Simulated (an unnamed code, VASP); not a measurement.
# ZrS2: VASP beside the unnamed code, part 2 of 3

Aim: how closely do two programs agree when they are given the same cell, functional and k mesh? The cell is taken from a series of VASP runs on this material, whose earlier steps may have relaxed, scaled or displaced it; both programs get it as it stands.

VASP 6.6.1 and the unnamed code.

So far: Starting point; the unnamed code: zone-centre phonons, LDA.

**3. VASP: zone-centre phonons, LDA**

Level of this step: LDA; plane waves and PAW (Zr_sv, S) (VASP).

The same cell, functional (in two slightly different forms) and mesh now go to VASP, with its own data sets and cutoff.

Lines of VASP's logs that name or quote its potential files are left out.

INCAR reads:

```
SYSTEM = ZrS2
PREC = Accurate
ENCUT = 400
EDIFF = 1E-08
NELM = 100
ISMEAR = 0
SIGMA = 0.05
LREAL = .FALSE.
ALGO = Normal
GGA = CA
NBANDS = 18
LORBIT = 11
LWAVE = .FALSE.
LCHARG = .FALSE.
KPAR = 2
IBRION = 8
LEPSILON = .TRUE.
ISIF = 2
```

POSCAR reads:

```
ZrS2
1.0
    3.5966048044      0.0000000000      0.0000000000
   -1.7983024022      3.1147511279      0.0000000000
    0.0000000000      0.0000000000      5.6381055781
Zr S
1 2
Direct
    0.0000000000      0.0000000000      0.0000000000
    0.6666666700      0.3333333300      0.7424126878
    0.3333333300      0.6666666700      0.2575873122
```

KPOINTS reads:

```
Automatic mesh
0
Gamma
7 7 4
0 0 0
```

Potentials, in the order of the species: Zr_sv and S (LDA family, release 64).

On the command line:

```sh
> mpirun -np 2 vasp_std
```

The log of the run:

```text
[banner, memory and clock lines left out]
running    2 mpi-ranks, on    1 nodes
 distrk:  each k-point on    1 cores,    2 groups
 distr:  one band on    1 cores,    1 groups

 POSCAR found type information on POSCAR ZrS
 POSCAR found :  2 types and       3 ions
 LDA part: xc-table for (Slater(with rela. corr.)+CA(PZ))
 , standard interpolation
 POSCAR, INCAR and KPOINTS ok, starting setup
 FFT: planning ... GRIDC
 FFT: planning ... GRID_SOFT
 FFT: planning ... GRID
 WAVECAR not read
 entering main loop
       N       E                     dE             d eps       ncg     rms          rms(c)
DAV:   1     0.139593101839E+03    0.13959E+03   -0.10656E+04  1008   0.102E+03
DAV:   2    -0.174763065004E+02   -0.15707E+03   -0.15411E+03  1306   0.266E+02
DAV:   3    -0.251862094761E+02   -0.77099E+01   -0.76849E+01  1700   0.539E+01
DAV:   4    -0.253288795059E+02   -0.14267E+00   -0.14256E+00  1400   0.672E+00
DAV:   5    -0.253322272282E+02   -0.33477E-02   -0.33473E-02  1544   0.863E-01    0.176E+01
DAV:   6    -0.234891137706E+02    0.18431E+01   -0.61337E+00  1172   0.140E+01    0.844E+00
DAV:   7    -0.233989083792E+02    0.90205E-01   -0.57937E-01  1412   0.422E+00    0.387E+00
DAV:   8    -0.233930754506E+02    0.58329E-02   -0.84801E-02  1314   0.168E+00    0.721E-01
DAV:   9    -0.233914089824E+02    0.16665E-02   -0.10121E-02  1160   0.692E-01    0.448E-01
DAV:  10    -0.233914844247E+02   -0.75442E-04   -0.18227E-03  1344   0.316E-01    0.307E-01
DAV:  11    -0.233914232463E+02    0.61178E-04   -0.13150E-04  1262   0.912E-02    0.600E-02
DAV:  12    -0.233914236674E+02   -0.42117E-06   -0.28834E-05  1252   0.347E-02    0.273E-02
DAV:  13    -0.233914224397E+02    0.12278E-05   -0.66459E-06  1128   0.150E-02    0.796E-03
DAV:  14    -0.233914224235E+02    0.16133E-07   -0.26931E-07  1524   0.293E-03    0.249E-03
DAV:  15    -0.233914224119E+02    0.11614E-07   -0.22993E-08  1006   0.923E-04    0.816E-04
DAV:  16    -0.233914224123E+02   -0.41769E-09   -0.80265E-09   682   0.515E-04
   1 F= -.23391422E+02 E0= -.23391422E+02  d E =-.116738E-11
 Linear response reoptimize wavefunctions to high precision
DAV:   1    -0.233914224124E+02   -0.62300E-10   -0.10140E-09   756   0.215E-04
DAV:   2    -0.233914224124E+02    0.50022E-11   -0.15611E-10   622   0.774E-05
 Linear response G [H, r] |phi>, progress :
  Direction:   1
       N       E                     dE             d eps       ncg     rms
RMM:   1    -0.931325631119E+02   -0.93133E+02    0.69335E+02  2143   0.164E+02
RMM:   2    -0.898819901255E+02    0.32506E+01   -0.33224E+01  1934   0.315E+01
RMM:   3    -0.917429818554E+02   -0.18610E+01   -0.10779E+01  2398   0.112E+01
RMM:   4    -0.921182942772E+02   -0.37531E+00   -0.32189E+00  2485   0.537E+00
RMM:   5    -0.921933670394E+02   -0.75073E-01   -0.65013E-01  2511   0.230E+00
RMM:   6    -0.922090526246E+02   -0.15686E-01   -0.13141E-01  2542   0.980E-01
RMM:   7    -0.922120431085E+02   -0.29905E-02   -0.26256E-02  2554   0.384E-01
RMM:   8    -0.922124480082E+02   -0.40490E-03   -0.17930E-02  2582   0.170E-01
RMM:   9    -0.922125870386E+02   -0.13903E-03    0.78237E-03  2594   0.777E-02
RMM:  10    -0.922125969011E+02   -0.98625E-05   -0.18891E-02  2614   0.390E-02
RMM:  11    -0.922126000071E+02   -0.31060E-05    0.23049E-02  2590   0.209E-02
RMM:  12    -0.922126042711E+02   -0.42641E-05    0.27482E-03  2533   0.125E-02
RMM:  13    -0.922125996085E+02    0.46626E-05    0.27062E-03  2486   0.865E-03
RMM:  14    -0.922126009576E+02   -0.13491E-05    0.48137E-05  2428   0.679E-03
RMM:  15    -0.922125976674E+02    0.32903E-05    0.50550E-04  2378   0.588E-03
RMM:  16    -0.922125991573E+02   -0.14899E-05   -0.19360E-04  2293   0.540E-03
RMM:  17    -0.922125975888E+02    0.15685E-05   -0.14886E-04  2222   0.517E-03
RMM:  18    -0.922125994418E+02   -0.18530E-05   -0.21124E-04  2125   0.506E-03
RMM:  19    -0.922125987803E+02    0.66144E-06   -0.11021E-04  2055   0.500E-03
 Linear response G [H, r] |phi>, progress :
  Direction:   2
       N       E                     dE             d eps       ncg     rms
RMM:   1    -0.904367495119E+02   -0.90437E+02    0.73249E+02  2184   0.165E+02
RMM:   2    -0.929447462289E+02   -0.25080E+01   -0.37621E+01  1972   0.320E+01
RMM:   3    -0.947597995922E+02   -0.18151E+01   -0.11509E+01  2416   0.114E+01
RMM:   4    -0.951151449353E+02   -0.35535E+00   -0.29770E+00  2532   0.527E+00
RMM:   5    -0.951878207978E+02   -0.72676E-01   -0.60641E-01  2534   0.225E+00
RMM:   6    -0.952015980103E+02   -0.13777E-01   -0.13701E-01  2586   0.973E-01
RMM:   7    -0.952040055659E+02   -0.24076E-02   -0.25158E-02  2587   0.382E-01
RMM:   8    -0.952045255754E+02   -0.52001E-03   -0.19475E-03  2627   0.167E-01
RMM:   9    -0.952046364973E+02   -0.11092E-03   -0.17054E-02  2664   0.735E-02
RMM:  10    -0.952046413058E+02   -0.48085E-05   -0.13248E-02  2676   0.362E-02
RMM:  11    -0.952046466570E+02   -0.53512E-05   -0.26765E-03  2675   0.190E-02
[...]
RMM:  14    -0.123172370789E+01   -0.12651E-04   -0.19598E-04  2367   0.160E-03    0.467E-04
RMM:  15    -0.123171604345E+01    0.76644E-05   -0.33402E-05  2280   0.114E-03    0.189E-04
RMM:  16    -0.123171446881E+01    0.15746E-05    0.26991E-05  2354   0.662E-04    0.986E-05
RMM:  17    -0.123171517819E+01   -0.70937E-06   -0.45326E-05  2265   0.485E-04    0.254E-05
[...]
first order change of Fermi-energy   0.89829E-01
 force on displaced ion       1 direction 1 :  -3.634   0.000   0.000
 Born effective charge ion    1 direction 1 :   7.577   0.000   0.000
 Linear response progress:
  Degree of freedom:   2/  4
       N       E                     dE             d eps       ncg     rms          rms(c)
RMM:   1    -0.788789811700E+00   -0.78879E+00    0.31169E+00  1148   0.148E+01
RMM:   2    -0.738289647136E+00    0.50500E-01   -0.17489E-01  1618   0.254E+00    0.234E-01
RMM:   3    -0.741039574687E+00   -0.27499E-02   -0.43555E-02  1985   0.782E-01    0.117E-01
RMM:   4    -0.744238638742E+00   -0.31991E-02   -0.12140E-02  2306   0.280E-01    0.938E-02
RMM:   5    -0.744485178475E+00   -0.24654E-03   -0.19078E-04  2341   0.629E-02    0.500E-02
RMM:   6    -0.744532313787E+00   -0.47135E-04   -0.53620E-05  2236   0.340E-02    0.604E-03
RMM:   7    -0.744520427537E+00    0.11886E-04   -0.16907E-05  2462   0.142E-02    0.311E-03
RMM:   8    -0.744505646544E+00    0.14781E-04   -0.75747E-06  2587   0.874E-03    0.121E-03
RMM:   9    -0.744513106970E+00   -0.74604E-05   -0.59224E-06  2417   0.452E-03    0.252E-04
RMM:  10    -0.744510953217E+00    0.21538E-05   -0.25901E-06  2596   0.273E-03    0.181E-04
RMM:  11    -0.744510017362E+00    0.93586E-06   -0.10301E-05  2571   0.192E-03    0.760E-05
RMM:  12    -0.744509333135E+00    0.68423E-06   -0.34616E-06  2596   0.142E-03    0.583E-05
RMM:  13    -0.744508689388E+00    0.64375E-06   -0.64095E-06  2582   0.112E-03    0.309E-05
RMM:  14    -0.744508002835E+00    0.68655E-06   -0.29579E-06  2550   0.910E-04    0.225E-05
[...]
RMM:  25    -0.744507405033E+00    0.14812E-06   -0.49894E-07  2438   0.251E-04    0.498E-05
RMM:  26    -0.744507009782E+00    0.39525E-06   -0.19437E-07  2593   0.243E-04    0.224E-05
RMM:  27    -0.744506866079E+00    0.14370E-06   -0.29370E-07  2479   0.222E-04    0.109E-05
RMM:  28    -0.744506804843E+00    0.61236E-07   -0.94930E-08  2608   0.206E-04    0.811E-06
RMM:  29    -0.744506790397E+00    0.14446E-07   -0.25885E-07  2377   0.194E-04    0.102E-05
RMM:  30    -0.744506862740E+00   -0.72343E-07   -0.85785E-08  2359   0.187E-04    0.183E-05
RMM:  31    -0.744506744671E+00    0.11807E-06   -0.17590E-07  2340   0.181E-04    0.111E-05
RMM:  32    -0.744506739902E+00    0.47693E-08   -0.11426E-08  2469   0.174E-04    0.798E-06
 first order change of Fermi-energy  -0.39501E+00
 force on displaced ion       1 direction 3 :   0.000  -0.000 -14.778
 Born effective charge ion    1 direction 3 :   0.000   0.000   2.298
 Linear response progress:
  Degree of freedom:   3/  4
       N       E                     dE             d eps       ncg     rms          rms(c)
RMM:   1    -0.115373909911E+00   -0.11537E+00   -0.12693E-01  9182   0.177E+00
RMM:   2    -0.102424636080E+00    0.12949E-01   -0.10471E-02  7047   0.521E-01    0.137E-01
RMM:   3    -0.102911271366E+00   -0.48664E-03   -0.11894E-03  7415   0.175E-01    0.672E-02
RMM:   4    -0.103453578176E+00   -0.54231E-03   -0.45700E-04  7467   0.933E-02    0.185E-02
RMM:   5    -0.103463611258E+00   -0.10033E-04   -0.12533E-04  8611   0.363E-02    0.130E-02
RMM:   6    -0.103467138286E+00   -0.35270E-05   -0.84914E-05  8828   0.151E-02    0.413E-03
RMM:   7    -0.103477443393E+00   -0.10305E-04   -0.18892E-05  8813   0.665E-03    0.232E-03
RMM:   8    -0.103485805494E+00   -0.83621E-05   -0.10508E-05  8896   0.345E-03    0.547E-04
RMM:   9    -0.103482099133E+00    0.37064E-05   -0.90185E-07  9087   0.163E-03    0.366E-04
RMM:  10    -0.103483374972E+00   -0.12758E-05   -0.86522E-06  9109   0.882E-04    0.120E-04
RMM:  11    -0.103483731366E+00   -0.35639E-06   -0.40848E-07  9473   0.484E-04    0.722E-05
RMM:  12    -0.103483866978E+00   -0.13561E-06   -0.16443E-06  8938   0.296E-04    0.114E-05
RMM:  13    -0.103483903150E+00   -0.36172E-07   -0.43718E-07  9452   0.202E-04    0.110E-05
RMM:  14    -0.103483952444E+00   -0.49294E-07   -0.52720E-07  9237   0.157E-04    0.496E-06
RMM:  15    -0.103483968240E+00   -0.15796E-07   -0.15290E-07  9482   0.134E-04    0.356E-06
RMM:  16    -0.103483950474E+00    0.17766E-07   -0.15170E-07  9197   0.122E-04    0.228E-06
RMM:  17    -0.103483974179E+00   -0.23705E-07   -0.42736E-08  9119   0.116E-04    0.517E-07
RMM:  18    -0.103483951447E+00    0.22732E-07    0.99252E-09  8533   0.113E-04    0.644E-07
RMM:  19    -0.103483951938E+00   -0.49135E-09    0.35552E-08  8053   0.111E-04    0.780E-07
 first order change of Fermi-energy  -0.84031E-01
 force on displaced ion       2 direction 1 :  -4.719  -0.002  -0.002
 Born effective charge ion    2 direction 1 :  -3.938   0.000   0.000
 Linear response progress:
  Degree of freedom:   4/  4
       N       E                     dE             d eps       ncg     rms          rms(c)
RMM:   1    -0.136139732140E+00   -0.13614E+00   -0.12055E-01  2525   0.176E+00
RMM:   2    -0.121848398883E+00    0.14291E-01   -0.10422E-02  1907   0.512E-01    0.242E-01
RMM:   3    -0.122152255109E+00   -0.30386E-03   -0.12313E-03  1974   0.176E-01    0.141E-01
RMM:   4    -0.122404732192E+00   -0.25248E-03   -0.27367E-04  2129   0.705E-02    0.618E-02
RMM:   5    -0.122558937917E+00   -0.15421E-03   -0.67284E-05  2212   0.357E-02    0.135E-02
RMM:   6    -0.122532278704E+00    0.26659E-04   -0.17389E-05  2308   0.156E-02    0.636E-03
RMM:   7    -0.122522499812E+00    0.97789E-05   -0.52314E-06  2337   0.773E-03    0.250E-03
RMM:   8    -0.122526286077E+00   -0.37863E-05   -0.13497E-05  2405   0.343E-03    0.911E-04
RMM:   9    -0.122527265279E+00   -0.97920E-06    0.37179E-06  2417   0.161E-03    0.401E-04
RMM:  10    -0.122528528318E+00   -0.12630E-05    0.49820E-06  2376   0.952E-04    0.252E-04
RMM:  11    -0.122527961109E+00    0.56721E-06    0.26356E-06  2440   0.525E-04    0.845E-05
RMM:  12    -0.122528076464E+00   -0.11535E-06    0.32427E-07  2459   0.303E-04    0.536E-05
RMM:  13    -0.122528097032E+00   -0.20568E-07    0.50721E-07  2548   0.196E-04    0.257E-05
RMM:  14    -0.122528072538E+00    0.24494E-07   -0.11967E-07  2422   0.143E-04    0.125E-05
RMM:  15    -0.122528115753E+00   -0.43215E-07    0.53944E-08  2421   0.127E-04    0.251E-06
RMM:  16    -0.122528120202E+00   -0.44490E-08    0.10682E-08  2463   0.112E-04    0.131E-06
 first order change of Fermi-energy  -0.83542E+01
 force on displaced ion       2 direction 3 :   0.000   0.000  -9.790
 Born effective charge ion    2 direction 3 :   0.000   0.000  -1.155
 Born effective charges drift removed
 Linear response finished
```

(Part 2 of 3 ends here.)

[Lines on the potential files, build, host, timing and source positions are cut from VASP's logs without a mark.]

[Logs are printed without paths, hosts, clocks, repeated set-up lines and the standing remarks that a program may print on its own settings, such as how far it seeks lower states.]

[Hosts, paths, dates, database ids (printed as entryN), source tags and the programs' standing remarks are cut or masked in the printed files.]
